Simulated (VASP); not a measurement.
# Sc2Co (I4/mcm) in VASP: single point with PBE

Aim: the single point of Sc2Co with PBE.

Program: VASP 6.6.1. These are calculated values, not measurements. Logs are shortened: lines on timing, memory, paths and dates and some standing lists are left out, and cuts for length are marked.

### Step 1. The structure

It takes space group I4/mcm (No. 140, tetragonal). The conventional cell has a = 6.377 Å, b = 6.377 Å, c = 5.618 Å, α = 90.00°, β = 90.00°, γ = 90.00°. Sc (site symmetry m2m) has 4 Co at 2.74 Å and 3 Sc at 3.12 to 3.15 Å as nearest neighbours. Co (site symmetry 422) is surrounded by 8 Sc at 2.74 Å and 2 Co at 2.81 Å.

### Step 2. Single point, PBE, collinear spin, typed start

The input, INCAR:

```
SYSTEM = Sc2Co
PREC = Accurate
ENCUT = 520
EDIFF = 1E-6
ISMEAR = 0
SIGMA = 0.1
LREAL = .False.
LASPH = .True.
NELM = 150
ALGO = Normal
ISIF = 2
LWAVE = .False.
LCHARG = .True.
ISPIN = 2
MAGMOM = 0 0 0 0 3 3
LORBIT = 11
LMAXMIX = 4
GGA = PE
LELF = .True.
LVHAR = .True.
NBANDS = 44
```

The input, KPOINTS:

```
regular mesh
0
Gamma
  4 4 4
  0 0 0
```

The input, POSCAR:

```
Sc2Co
1.0
   -3.1885000000      3.1885000000      2.8090000000
    3.1885000000     -3.1885000000      2.8090000000
    3.1885000000      3.1885000000     -2.8090000000
Sc Co
4 2
Direct
    0.6744000000      0.1744000000      0.8488000000
    0.1744000000      0.3256000000      0.5000000000
    0.3256000000      0.8256000000      0.1512000000
    0.8256000000      0.6744000000      0.5000000000
    0.2500000000      0.2500000000      0.0000000000
    0.7500000000      0.7500000000      0.0000000000
```

Potentials or basis: VASP PAW PBE potentials, release 64 (Sc_sv, Co).

Run with:

```sh
> cat potpaw_PBE.64/Sc_sv/POTCAR potpaw_PBE.64/Co/POTCAR > POTCAR
> mpirun -np 1 vasp_std > vasp.out
```

OUTCAR:

```text
SYSTEM = Sc2Co
   PREC = Accurate
   ENCUT = 520
   EDIFF = 1E-6
   ISMEAR = 0
   LREAL = .False.
   LASPH = .True.
   NELM = 150
   ISIF = 2
   ISPIN = 2
   LORBIT = 11
   GGA = PE

 ion  position               nearest neighbor table
   1  0.674  0.174  0.849-   5 2.74   6 2.74   5 2.74   6 2.74   3 3.12   3 3.12   3 3.15   2 3.33
                             4 3.33   4 3.33   2 3.33
   2  0.174  0.326  0.500-   6 2.74   5 2.74   5 2.74   6 2.74   4 3.12   4 3.12   4 3.15   3 3.33
                             1 3.33   3 3.33   1 3.33
   3  0.326  0.826  0.151-   5 2.74   6 2.74   5 2.74   6 2.74   1 3.12   1 3.12   1 3.15   2 3.33
                             4 3.33   4 3.33   2 3.33
   4  0.826  0.674  0.500-   5 2.74   6 2.74   6 2.74   5 2.74   2 3.12   2 3.12   2 3.15   1 3.33
                             1 3.33   3 3.33   3 3.33
   5  0.250  0.250  0.000-   4 2.74   3 2.74   1 2.74   2 2.74   3 2.74   2 2.74   4 2.74   1 2.74
                             6 2.81   6 2.81
   6  0.750  0.750  0.000-   3 2.74   2 2.74   1 2.74   3 2.74   4 2.74   4 2.74   1 2.74   2 2.74
                             5 2.81   5 2.81

  LATTYP: Found a body centered tetragonal cell.
 ALAT       =     6.3770000000
 C/A-ratio  =     0.8809785165

  Lattice vectors:

 A1 = (  -3.1885000000,   3.1885000000,   2.8090000000)
 A2 = (   3.1885000000,  -3.1885000000,   2.8090000000)
 A3 = (   3.1885000000,   3.1885000000,  -2.8090000000)

Analysis of symmetry for initial positions (statically):
=====================================================================
 Subroutine PRICEL returns:
 Original cell was already a primitive cell.

 Routine SETGRP: Setting up the symmetry group for a
 body centered tetragonal supercell.

 Subroutine GETGRP returns: Found 16 space group operations
 (whereof  8 operations were pure point group operations)
 out of a pool of 16 trial point group operations.

The static configuration has the point symmetry C_4h.
 The point group associated with its full space group is D_4h.

Analysis of symmetry for dynamics (positions and initial velocities):
=====================================================================
 Subroutine PRICEL returns:
 Original cell was already a primitive cell.

 Routine SETGRP: Setting up the symmetry group for a
 body centered tetragonal supercell.

 Subroutine GETGRP returns: Found 16 space group operations
 (whereof  8 operations were pure point group operations)
 out of a pool of 16 trial point group operations.

The dynamic configuration has the point symmetry C_4h.
 The point group associated with its full space group is D_4h.

Analysis of structural, dynamic, and magnetic symmetry:
=====================================================================
 Subroutine PRICEL returns:
 Original cell was already a primitive cell.

 Routine SETGRP: Setting up the symmetry group for a
 body centered tetragonal supercell.

 Subroutine GETGRP returns: Found 16 space group operations
 (whereof  8 operations were pure point group operations)
 out of a pool of 16 trial point group operations.

The overall configuration has the point symmetry C_4h.
 The point group associated with its full space group is D_4h.

 Subroutine INISYM returns: Found 16 space group operations
 (whereof  8 operations are pure point group operations),
 and found     1 'primitive' translations

----------------------------------------------------------------------------------------

                                     Primitive cell

  volume of cell :     114.2312

  direct lattice vectors                    reciprocal lattice vectors
    -3.188500000  3.188500000  2.809000000     0.000000000  0.156813549  0.177999288
     3.188500000 -3.188500000  2.809000000     0.156813549  0.000000000  0.177999288
     3.188500000  3.188500000 -2.809000000     0.156813549  0.156813549  0.000000000

  length of vectors
     5.312583693  5.312583693  5.312583693     0.237221912  0.237221912  0.221767847

  position of ions in fractional coordinates (direct lattice)
     0.674400000  0.174400000  0.848800000
     0.174400000  0.325600000  0.500000000
     0.325600000  0.825600000  0.151200000
     0.825600000  0.674400000  0.500000000
     0.250000000  0.250000000  0.000000000
     0.750000000  0.750000000  0.000000000

  ion indices of the primitive-cell ions
[... 50 lines left out ...]
   number of dos      NEDOS =    301   number of ions     NIONS =      6
   total plane-waves  NPLWV =  64000
   dimension x,y,z NGX =    40 NGY =   40 NGZ =   40
   dimension x,y,z NGXF=    80 NGYF=   80 NGZF=   80
   ions per type =               4   2
   NGX,Y,Z   is equivalent  to a cutoff of  12.52, 12.52, 12.52 a.u.
   NGXF,Y,Z  is equivalent  to a cutoff of  25.03, 25.03, 25.03 a.u.
 SYSTEM =  Sc2Co
   PREC   = accura    normal or accurate (medium, high low for compatibility)
   ISTART =      0    job   : 0-new  1-cont  2-samecut
   ICHARG =      2    charge: 1-file 2-atom 10-const
   ISPIN  =      2    spin polarized calculation?
   LNONCOLLINEAR =      F non collinear calculations
   LSORBIT =      F    spin-orbit coupling
   LASPH  =      T    aspherical Exc in radial PAW
   ENCUT  =  520.0 eV  38.22 Ry    6.18 a.u.   9.88  9.88  9.88*2*pi/ulx,y,z
   NELM   =    150;   NELMIN=  2; NELMDL= -5     # of ELM steps
   EDIFF  = 0.1E-05   stopping-criterion for ELM
   LREAL  =      F    real-space projection
   EDIFFG = 0.1E-04   stopping-criterion for IOM
   NSW    =      0    number of steps for IOM
   IBRION =     -1    ionic relax: 0-MD 1-quasi-New 2-CG
   NFREE  =      0    steps in history (QN), initial steepest desc. (CG)
   ISIF   =      2    stress and relaxation
   ISYM   =      2    0-nonsym 1-usesym 2-fastsym
   POTIM  = 0.5000    time-step for ionic-motion
   TEBEG  =    0.0;   TEEND  =   0.0 temperature during run
   PSTRESS=    0.0 pullay stress
   NELECT =      62.0000    total number of electrons
   NUPDOWN=      -1.0000    fix difference up-down
   EMIN   =  10.00;   EMAX   =-10.00  energy-range for DOS
   EFERMI =   0.00;   METHOD = LEGACY
   ISMEAR =     0;   SIGMA  =   0.10  broadening in eV -4-tet -1-fermi 0-gaus
   EFERMI_NEDOS =   21; number of points for ismear=-14 and -15
   IALGO  =     38    algorithm
   IMIX   =      4    mixing-type and parameters
     AMIX     =   0.40;   BMIX     =  1.00
     AMIX_MAG =   1.60;   BMIX_MAG =  1.00
  volume/ion in A,a.u.               =      19.04       128.48
  Fermi-wavevector in a.u.,A,eV,Ry     =   1.335397  2.523535 24.263083  1.783286
  Thomas-Fermi vector in A             =   2.464105
   LORBIT       =     11    0 simple, 1 ext, 2 COOP (PROOUT), +10 PAW based schemes
   GGA     = PE    functional components
   LHFCALC =     F    Hartree Fock is set to
   AEXX    =    0.0000 exact exchange contribution
   IVDW    =     0    specifies the selected vdW correction
   LEPSILON=     F    determine dielectric tensor
   LRPA    =     F    only Hartree local field effects (RPA)
 spin polarized calculation
 Gauss-broadening in eV      SIGMA  =   0.10
  energy-cutoff  :      520.00
  volume of cell :      114.23
 maximum number of plane-waves:      3096
   NGX = 19   NGY = 19   NGZ = 19

 number of electron      61.9999993 magnetization       0.0184696

 number of electron      61.9999993 magnetization      -0.0000988

 Free energy of the ion-electron system (eV)
  ---------------------------------------------------
  ext. energy  EPLUGINS =         0.00000000
  ---------------------------------------------------
  free energy    TOTEN  =       -40.59193256 eV

  energy without entropy =      -40.55739704  energy(sigma->0) =      -40.57466480

 E-fermi :   5.2346     XC(G=0): -10.7677

 val. band max:        5.1655358763   @ k =   0.5000   0.0000   0.0000
 cond. band min:       5.2791677628   @ k =   0.5000   0.2500   0.0000
 fundamental gap:      0.1136318865
 Fermi energy:         5.2345888272

 spin component 1

 k-point     1 :       0.0000    0.0000    0.0000
  band No.  band energies     occupation
      1     -44.2026      1.00000
      2     -44.1589      1.00000
      3     -44.1309      1.00000
      4     -44.1309      1.00000
      5     -23.0190      1.00000
      6     -22.9242      1.00000
[... 587 lines left out ...]
     42       7.6198      0.00000
     43       7.6198      0.00000
 Fermi energy:         5.2345888272

 spin component 2

 k-point     1 :       0.0000    0.0000    0.0000
  band No.  band energies     occupation
      1     -44.2026      1.00000
      2     -44.1589      1.00000
      3     -44.1309      1.00000
      4     -44.1309      1.00000
      5     -23.0191      1.00000
      6     -22.9242      1.00000
[... 587 lines left out ...]
     42       7.6197      0.00000
     43       7.6197      0.00000
 [bands above 43 left out]

------------------------ aborting loop because EDIFF is reached ----------------------------------------

  FORCE on cell =-STRESS in cart. coord.  units (eV):
  Direction    XX          YY          ZZ          XY          YZ          ZX
  --------------------------------------------------------------------------------------
  -------------------------------------------------------------------------------------
  Total       -1.6679957     -1.6679957     -1.0043602      0.0000000      0.0000000      0.0000000
  in kB      -23.3948855    -23.3948855    -14.0869024      0.0000000      0.0000000      0.0000000
  external PRESSURE =     -20.2922245 kB  Pullay stress =       0.0000000 kB

 VOLUME and BASIS-vectors are now :
 -----------------------------------------------------------------------------
  energy-cutoff  :      520.00
  volume of cell :      114.23
      direct lattice vectors                 reciprocal lattice vectors
    -3.188500000  3.188500000  2.809000000     0.000000000  0.156813549  0.177999288
     3.188500000 -3.188500000  2.809000000     0.156813549  0.000000000  0.177999288
     3.188500000  3.188500000 -2.809000000     0.156813549  0.156813549  0.000000000

 POSITION                                       TOTAL-FORCE (eV/Angst)
 -----------------------------------------------------------------------------------
      1.11215      4.30065      0.00000         0.124180      0.124180      0.000000
      2.07635      1.11215      0.00000        -0.124180      0.124180      0.000000
      2.07635     -1.11215      2.80900        -0.124180     -0.124180     -0.000000
      1.11215      2.07635      2.80900         0.124180     -0.124180     -0.000000
      0.00000      0.00000      1.40450         0.000000     -0.000000     -0.000000
      0.00000      0.00000      4.21350         0.000000     -0.000000     -0.000000
 -----------------------------------------------------------------------------------
    total drift:                               -0.000000     -0.000000      0.000000

  FREE ENERGIE OF THE ION-ELECTRON SYSTEM (eV)
  ---------------------------------------------------
  free  energy   TOTEN  =       -40.5919325592 eV

  energy  without entropy=      -40.5573970357  energy(sigma->0) =      -40.57466480

 total charge

# of ion       s       p       d       tot
------------------------------------------
    1        2.276   6.142   1.008   9.426
    2        2.276   6.142   1.008   9.426
    3        2.276   6.142   1.008   9.426
    4        2.276   6.142   1.008   9.426
    5        0.524   0.321   7.355   8.200
    6        0.524   0.321   7.355   8.200
--------------------------------------------------
tot         10.152  25.209  18.743  54.104

 magnetization (x)

# of ion       s       p       d       tot
------------------------------------------
    1        0.000   0.000  -0.000  -0.000
    2        0.000   0.000  -0.000  -0.000
    3        0.000   0.000  -0.000  -0.000
    4        0.000   0.000  -0.000  -0.000
    5        0.000   0.000   0.000   0.000
    6        0.000   0.000   0.000   0.000
--------------------------------------------------
tot          0.000   0.000  -0.000  -0.000
```

It took 3.7 min on 1 thread of Intel Xeon Platinum 8259CL at 2.50GHz (Skylake/Cascade Lake), shared host; peak memory 0.33 GiB.

Results:

| Property | Result |
| --- | --- |
| Free energy | -40.5919 eV |
| Pressure | -2.0 GPa |
| Largest force | 0.176 eV/Å |
| Band gap on the k mesh | none (metal or under the smearing width) |
| Net moment | 0.00 μB per cell |
| Valence electrons inside the program's atomic spheres | Sc 9.43; Co 8.20 |

Forces on the atoms (eV/Å):
```
Sc   0.124  0.124  0.000
Sc  -0.124  0.124  0.000
Sc  -0.124 -0.124  0.000
Sc   0.124 -0.124  0.000
Co   0.000  0.000  0.000
Co   0.000  0.000  0.000
```

Caveat: the k mesh is coarse (spacing up to 0.37 Å⁻¹), so the values aren't converged; the starting moments collapsed, and a magnetic state may lie lower.
